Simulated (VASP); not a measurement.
# RbLuS2 (R-3m) in VASP: a series of runs

Runs on RbLuS2. Level: PBEsol. Tasks: single point.

Everything below comes from runs of VASP 6.6.1. Logs are shortened: lines on timing, memory, paths and dates and some standing lists are left out, and cuts for length are marked.

**1. The cell of the first run**

The structure is trigonal, space group R-3m (No. 166). Conventional cell: a = 3.992 Å, b = 3.992 Å, c = 22.996 Å, α = 90.00°, β = 90.00°, γ = 120.00°. Rb (site symmetry -3m) has 6 S at 3.33 Å and 6 Rb at 3.99 Å and 6 Lu at 4.47 Å within 4.5 Å. Lu (site symmetry -3m) has 6 S at 2.71 Å within 3.6 Å. Within 3.7 Å of S (site symmetry 3m) lie 3 Lu at 2.71 Å and 3 Rb at 3.33 Å and 3 S at 3.68 Å.

**2. Single point, PBEsol**

Input file INCAR:

```
ALGO = Normal ; EDIFF = 1E-6
ENCUT = 520 ; GGA = PS
ISIF = 2 ; ISMEAR = 0
LASPH = True ; LCHARG = True
LELF = True ; LREAL = False
LVHAR = True ; LWAVE = False
NBANDS = 31 ; NELM = 80
PREC = Accurate ; SIGMA = 0.01
```

Input file KPOINTS:

```
k-points
0
Gamma
  6 6 6
```

Input file POSCAR:

```
RbLuS2
1.0
    1.9959918551      1.1523864349      7.6654511223
   -1.9959918551      1.1523864349      7.6654511223
    0.0000000000     -2.3047728697      7.6654511223
Rb Lu S
1 1 2
Direct
    0.0000000000      0.0000000000      0.0000000000
    0.5000000000      0.5000000000      0.5000000000
    0.2290469791      0.2290469791      0.2290469791
    0.7709530209      0.7709530209      0.7709530209
```

Potentials or basis: VASP PAW PBE potentials, release 64 (Rb_sv, Lu, S).

Command:

```
> cat potpaw_PBE.64/Rb_sv/POTCAR potpaw_PBE.64/Lu/POTCAR potpaw_PBE.64/S/POTCAR > POTCAR
> mpirun -np 1 vasp_std > vasp.out
```

OUTCAR:

```text
EDIFF = 1E-6
   ENCUT = 520
   GGA = PS
   ISIF = 2
   ISMEAR = 0
   LASPH = True
   LREAL = False
   NELM = 80
   PREC = Accurate

 ion  position               nearest neighbor table
   1  0.000  0.000  0.000-   4 3.33   4 3.33   3 3.33   3 3.33   4 3.33   3 3.33   2 4.47   2 4.47
                             2 4.47   2 4.47   2 4.47   2 4.47
   2  0.500  0.500  0.500-   3 2.71   3 2.71   4 2.71   4 2.71   3 2.71   4 2.71   1 4.47   1 4.47
                             1 4.47   1 4.47   1 4.47   1 4.47
   3  0.229  0.229  0.229-   2 2.71   2 2.71   2 2.71   1 3.33   1 3.33   1 3.33
   4  0.771  0.771  0.771-   2 2.71   2 2.71   2 2.71   1 3.33   1 3.33   1 3.33

  LATTYP: Found a trigonal (rhomboedric) cell.
 ALAT       =     8.0044436964
 COS(alpha) =     0.8756387104

  Lattice vectors:

 A1 = (   1.9959918551,   1.1523864349,   7.6654511223)
 A2 = (  -1.9959918551,   1.1523864349,   7.6654511223)
 A3 = (   0.0000000000,  -2.3047728697,   7.6654511223)

Analysis of symmetry for initial positions (statically):
=====================================================================
 Subroutine PRICEL returns:
 Original cell was already a primitive cell.

 Routine SETGRP: Setting up the symmetry group for a
 trigonal (rhombohedral) supercell.

 Subroutine GETGRP returns: Found 12 space group operations
 (whereof 12 operations were pure point group operations)
 out of a pool of 12 trial point group operations.

The static configuration has the point symmetry D_3d.

Analysis of symmetry for dynamics (positions and initial velocities):
=====================================================================
 Subroutine PRICEL returns:
 Original cell was already a primitive cell.

 Routine SETGRP: Setting up the symmetry group for a
 trigonal (rhombohedral) supercell.

 Subroutine GETGRP returns: Found 12 space group operations
 (whereof 12 operations were pure point group operations)
 out of a pool of 12 trial point group operations.

The dynamic configuration has the point symmetry D_3d.

 Subroutine INISYM returns: Found 12 space group operations
 (whereof 12 operations are pure point group operations),
 and found     1 'primitive' translations

----------------------------------------------------------------------------------------

                                     Primitive cell

  volume of cell :     105.7903

  direct lattice vectors                    reciprocal lattice vectors
     1.995991855  1.152386435  7.665451122     0.250502024  0.144627411  0.043485155
    -1.995991855  1.152386435  7.665451122    -0.250502024  0.144627411  0.043485155
     0.000000000 -2.304772870  7.665451122     0.000000000 -0.289254822  0.043485155

  length of vectors
     8.004443696  8.004443696  8.004443696     0.292505232  0.292505232  0.292505232

  position of ions in fractional coordinates (direct lattice)
     0.000000000  0.000000000  0.000000000
     0.500000000  0.500000000  0.500000000
     0.229046979  0.229046979  0.229046979
     0.770953021  0.770953021  0.770953021

  ion indices of the primitive-cell ions
   primitive index   ion index
                 1           1
                 2           2
                 3           3
                 4           4

----------------------------------------------------------------------------------------

 KPOINTS: k-points

Automatic generation of k-mesh.
 Grid dimensions read from file:
 generate k-points for:    6    6    6

 Generating k-lattice:

  Cartesian coordinates                     Fractional coordinates (reciprocal lattice)
     0.041750337  0.024104569  0.007247526     0.166666667 -0.000000000 -0.000000000
    -0.041750337  0.024104569  0.007247526    -0.000000000  0.166666667 -0.000000000
     0.000000000 -0.048209137  0.007247526     0.000000000  0.000000000  0.166666667

  Length of vectors
     0.048750872  0.048750872  0.048750872

  Shift w.r.t. Gamma in fractional coordinates (k-lattice)
     0.000000000  0.000000000  0.000000000

 Subroutine IBZKPT returns following result:
 ===========================================

 Found     32 irreducible k-points:

 Following reciprocal coordinates:
            Coordinates               Weight
  0.000000  0.000000  0.000000      1.000000
  0.166667  0.000000  0.000000      6.000000
  0.333333  0.000000  0.000000      6.000000
  0.500000  0.000000  0.000000      3.000000
  0.166667  0.166667  0.000000      6.000000
  0.333333  0.166667  0.000000     12.000000
[... 16 lines left out ...]
  0.500000  0.500000  0.166667      6.000000
 -0.333333  0.500000  0.166667     12.000000
 [... further k-points ...]
   k-points           NKPTS =     32   k-points in BZ     NKDIM =     32   number of bands    NBANDS=     31
   number of dos      NEDOS =    301   number of ions     NIONS =      4
   total plane-waves  NPLWV = 216000
   dimension x,y,z NGX =    60 NGY =   60 NGZ =   60
   dimension x,y,z NGXF=   120 NGYF=  120 NGZF=  120
   ions per type =               1   1   2
   NGX,Y,Z   is equivalent  to a cutoff of  12.46, 12.46, 12.46 a.u.
   NGXF,Y,Z  is equivalent  to a cutoff of  24.92, 24.92, 24.92 a.u.
 SYSTEM =  unknown system
   PREC   = accura    normal or accurate (medium, high low for compatibility)
   ISTART =      0    job   : 0-new  1-cont  2-samecut
   ICHARG =      2    charge: 1-file 2-atom 10-const
   ISPIN  =      1    spin polarized calculation?
   LNONCOLLINEAR =      F non collinear calculations
   LSORBIT =      F    spin-orbit coupling
   LASPH  =      T    aspherical Exc in radial PAW
   ENCUT  =  520.0 eV  38.22 Ry    6.18 a.u.  14.88 14.88 14.88*2*pi/ulx,y,z
   NELM   =     80;   NELMIN=  2; NELMDL= -5     # of ELM steps
   EDIFF  = 0.1E-05   stopping-criterion for ELM
   LREAL  =      F    real-space projection
   EDIFFG = 0.1E-04   stopping-criterion for IOM
   NSW    =      0    number of steps for IOM
   IBRION =     -1    ionic relax: 0-MD 1-quasi-New 2-CG
   NFREE  =      0    steps in history (QN), initial steepest desc. (CG)
   ISIF   =      2    stress and relaxation
   ISYM   =      2    0-nonsym 1-usesym 2-fastsym
   POTIM  = 0.5000    time-step for ionic-motion
   TEBEG  =    0.0;   TEEND  =   0.0 temperature during run
   PSTRESS=    0.0 pullay stress
   NELECT =      46.0000    total number of electrons
   NUPDOWN=      -1.0000    fix difference up-down
   EMIN   =  10.00;   EMAX   =-10.00  energy-range for DOS
   EFERMI =   0.00;   METHOD = LEGACY
   ISMEAR =     0;   SIGMA  =   0.01  broadening in eV -4-tet -1-fermi 0-gaus
   EFERMI_NEDOS =   21; number of points for ismear=-14 and -15
   IALGO  =     38    algorithm
   IMIX   =      4    mixing-type and parameters
     AMIX     =   0.40;   BMIX     =  1.00
     AMIX_MAG =   1.60;   BMIX_MAG =  1.00
  volume/ion in A,a.u.               =      26.45       178.48
  Fermi-wavevector in a.u.,A,eV,Ry     =   1.240258  2.343748 20.929036  1.538241
  Thomas-Fermi vector in A             =   2.374707
   LORBIT       =      0    0 simple, 1 ext, 2 COOP (PROOUT), +10 PAW based schemes
   GGA     = PS    functional components
   LHFCALC =     F    Hartree Fock is set to
   AEXX    =    0.0000 exact exchange contribution
   IVDW    =     0    specifies the selected vdW correction
   LEPSILON=     F    determine dielectric tensor
   LRPA    =     F    only Hartree local field effects (RPA)
 non-spin polarized calculation
 Gauss-broadening in eV      SIGMA  =   0.01
  energy-cutoff  :      520.00
  volume of cell :      105.79
 maximum number of plane-waves:      2869
   NGX = 29   NGY = 29   NGZ = 29

 number of electron      46.0000008 magnetization

 Free energy of the ion-electron system (eV)
  ---------------------------------------------------
  ext. energy  EPLUGINS =         0.00000000
  ---------------------------------------------------
  free energy    TOTEN  =       -22.09494795 eV

  energy without entropy =      -22.09494795  energy(sigma->0) =      -22.09494795

 E-fermi :   1.8337     XC(G=0):  -9.3679

 val. band max:        1.6713413616   @ k =   0.0000   0.0000   0.0000
 cond. band min:       3.8654830901   @ k =   0.5000   0.5000   0.0000
 fundamental gap:      2.1941417285
 Fermi energy:         1.8336890388

 k-point     1 :       0.0000    0.0000    0.0000
  band No.  band energies     occupation
      1     -53.3366      2.00000
      2     -24.4054      2.00000
      3     -24.0683      2.00000
      4     -23.9545      2.00000
      5     -23.9545      2.00000
      6     -10.0330      2.00000
[... 23 lines left out ...]
     30       7.3721      0.00000
     31       8.0139      0.00000

 k-point     2 :       0.1667    0.0000    0.0000
  band No.  band energies     occupation
      1     -53.3360      2.00000
      2     -24.3907      2.00000
      3     -24.0622      2.00000
      4     -23.9844      2.00000
      5     -23.9610      2.00000
      6      -9.8797      2.00000
[... 23 lines left out ...]
     30       7.7014      0.00000
     31       8.7773      0.00000

 k-point     3 :       0.3333    0.0000    0.0000
  band No.  band energies     occupation
      1     -53.3347      2.00000
      2     -24.3609      2.00000
      3     -24.0519      2.00000
      4     -24.0416      2.00000
      5     -23.9740      2.00000
      6      -9.6243      2.00000
[... 23 lines left out ...]
     30       8.1752      0.00000
     31       8.6182      0.00000

 k-point     4 :       0.5000    0.0000    0.0000
  band No.  band energies     occupation
      1     -53.3340      2.00000
      2     -24.3459      2.00000
      3     -24.0736      2.00000
      4     -24.0429      2.00000
      5     -23.9805      2.00000
      6      -9.6344      2.00000
[... 635 lines left out ...]
     30       8.4190      0.00000
     31       8.6269      0.00000

 k-point    23 :       0.5000    0.5000    0.1667
  band No.  band energies     occupation
      1     -53.3347      2.00000
      2     -24.3610      2.00000
      3     -24.0516      2.00000
      4     -24.0418      2.00000
      5     -23.9740      2.00000
      6      -9.6310      2.00000
[... 23 lines left out ...]
     30       8.1480      0.00000
     31       8.3749      0.00000

 k-point    24 :      -0.3333    0.5000    0.1667
  band No.  band energies     occupation
      1     -53.3340      2.00000
      2     -24.3458      2.00000
      3     -24.0580      2.00000
      4     -24.0432      2.00000
      5     -23.9962      2.00000
      6      -9.4592      2.00000
[... 23 lines left out ...]
     30       8.4263      0.00000
     31       8.5796      0.00000

 [... further k-points ...]

------------------------ aborting loop because EDIFF is reached ----------------------------------------

  FORCE on cell =-STRESS in cart. coord.  units (eV):
  Direction    XX          YY          ZZ          XY          YZ          ZX
  --------------------------------------------------------------------------------------
  -------------------------------------------------------------------------------------
  Total       -1.1958355     -1.1958355     -1.2176070      0.0000000     -0.0000000      0.0000000
  in kB      -18.1107379    -18.1107379    -18.4404648      0.0000000     -0.0000000      0.0000000
  external PRESSURE =     -18.2206469 kB  Pullay stress =       0.0000000 kB

 VOLUME and BASIS-vectors are now :
 -----------------------------------------------------------------------------
  energy-cutoff  :      520.00
  volume of cell :      105.79
      direct lattice vectors                 reciprocal lattice vectors
     1.995991855  1.152386435  7.665451122     0.250502024  0.144627411  0.043485155
    -1.995991855  1.152386435  7.665451122    -0.250502024  0.144627411  0.043485155
     0.000000000 -2.304772870  7.665451122     0.000000000 -0.289254822  0.043485155

 POSITION                                       TOTAL-FORCE (eV/Angst)
 -----------------------------------------------------------------------------------
      0.00000      0.00000      0.00000         0.000000      0.000000     -0.000000
      0.00000      0.00000     11.49818         0.000000     -0.000000     -0.000000
      0.00000      0.00000      5.26725         0.000000      0.000000      0.022058
      0.00000      0.00000     17.72911         0.000000     -0.000000     -0.022058
 -----------------------------------------------------------------------------------
    total drift:                               -0.000000      0.000000      0.000000

  FREE ENERGIE OF THE ION-ELECTRON SYSTEM (eV)
  ---------------------------------------------------
  free  energy   TOTEN  =       -22.0949479545 eV

  energy  without entropy=      -22.0949479545  energy(sigma->0) =      -22.09494795
```

Wall time 4.1 min (1 thread of AMD EPYC 9R45 (Zen 5), shared host); peak memory 0.48 GiB.

Results:

| Property | Result |
| --- | --- |
| Free energy | -22.0949 eV |
| Pressure | -1.8 GPa |
| Largest force | 0.022 eV/Å |
| Band gap on the k mesh | 2.19 eV (least direct gap 2.95 eV) |

Forces on the atoms (eV/Å):
```
Rb   0.000  0.000  0.000
Lu   0.000  0.000  0.000
S    0.000  0.000  0.022
S    0.000  0.000 -0.022
```

Levels at points of the mesh, in eV from the valence-band top:
```
           k point  band 19  band 20  band 21  band 22  band 23  band 24  band 25  band 26  band 27  band 28
(0.00, 0.00, 0.00)    -1.75    -1.75    -0.28     0.00     0.00     2.95     3.58     3.65     3.65     5.42
(0.50, 0.00, 0.00)    -2.45    -1.47    -1.38    -1.23    -0.95     2.68     4.11     5.09     5.60     5.89
(0.50, 0.50, 0.00)    -2.19    -1.67    -1.55    -0.84    -0.81     2.19     4.47     5.50     5.52     5.58
(0.50, 0.50, 0.50)    -1.71    -1.71    -1.10    -0.09    -0.09     3.64     3.71     3.71     3.84     5.19
```

Caveat: the PAW data sets were made with another functional, which shifts forces and pressure a little; spin-orbit coupling is left out, which moves the levels of the heavy elements. A k mesh can miss the band edges.

**3. Single point, PBEsol**

Input file INCAR:

```
SYSTEM = RbLuS2
PREC = Accurate ; ENCUT = 520
EDIFF = 1E-6 ; ISMEAR = 0
SIGMA = 0.01 ; LREAL = .False.
LASPH = .True. ; NELM = 100
ALGO = Normal ; ISIF = 2
LWAVE = .False. ; LCHARG = .True.
GGA = PS ; LELF = .True.
LVHAR = .True. ; NBANDS = 31
```

Input file KPOINTS:

```
Automatic mesh
0
Gamma
  6 6 6
  0 0 0
```

Input file POSCAR:

```
RbLuS2
1.0
    1.9959918551      1.1523864349      7.6654511224
   -1.9959918551      1.1523864349      7.6654511224
    0.0000000000     -2.3047728697      7.6654511224
Rb Lu S
1 1 2
Direct
    0.0000000000      0.0000000000      0.0000000000
    0.5000000000      0.5000000000      0.5000000000
    0.2290469791      0.2290469791      0.2290469791
    0.7709530209      0.7709530209      0.7709530209
```

Potentials or basis: VASP PAW PBE potentials, release 64 (Rb_sv, Lu, S).

Command:

```
> cat potpaw_PBE.64/Rb_sv/POTCAR potpaw_PBE.64/Lu/POTCAR potpaw_PBE.64/S/POTCAR > POTCAR
> mpirun -np 1 vasp_std > vasp.out
```

It took 4 min on 1 thread of AMD EPYC 9R45 (Zen 5), shared host; peak memory 0.48 GiB.

It converged, with:

```
Free energy            : -22.0949 eV
Pressure               : -1.8 GPa
Largest force          : 0.022 eV/Å
Band gap on the k mesh : 2.19 eV (least direct gap 2.95 eV)
```

Forces in eV/Å, atoms in the order of the input:
```
Rb   0.000  0.000  0.000
Lu   0.000  0.000  0.000
S    0.000  0.000  0.022
S    0.000  0.000 -0.022
```

Levels at points of the mesh, in eV from the valence-band top:
```
           k point  band 20  band 21  band 22  band 23  band 24  band 25  band 26  band 27
(0.00, 0.00, 0.00)    -1.75    -0.28     0.00     0.00     2.95     3.58     3.65     3.65
(0.50, 0.00, 0.00)    -1.47    -1.38    -1.23    -0.95     2.68     4.11     5.09     5.60
(0.50, 0.50, 0.00)    -1.67    -1.55    -0.84    -0.81     2.19     4.47     5.50     5.52
(0.50, 0.50, 0.50)    -1.71    -1.10    -0.09    -0.09     3.64     3.71     3.71     3.84
```

Caveat: the PAW data sets were made with another functional, which shifts forces and pressure a little; spin-orbit coupling is left out, which moves the levels of the heavy elements. Expect the measured gap to be larger: semilocal functionals such as PBEsol lack the derivative discontinuity.
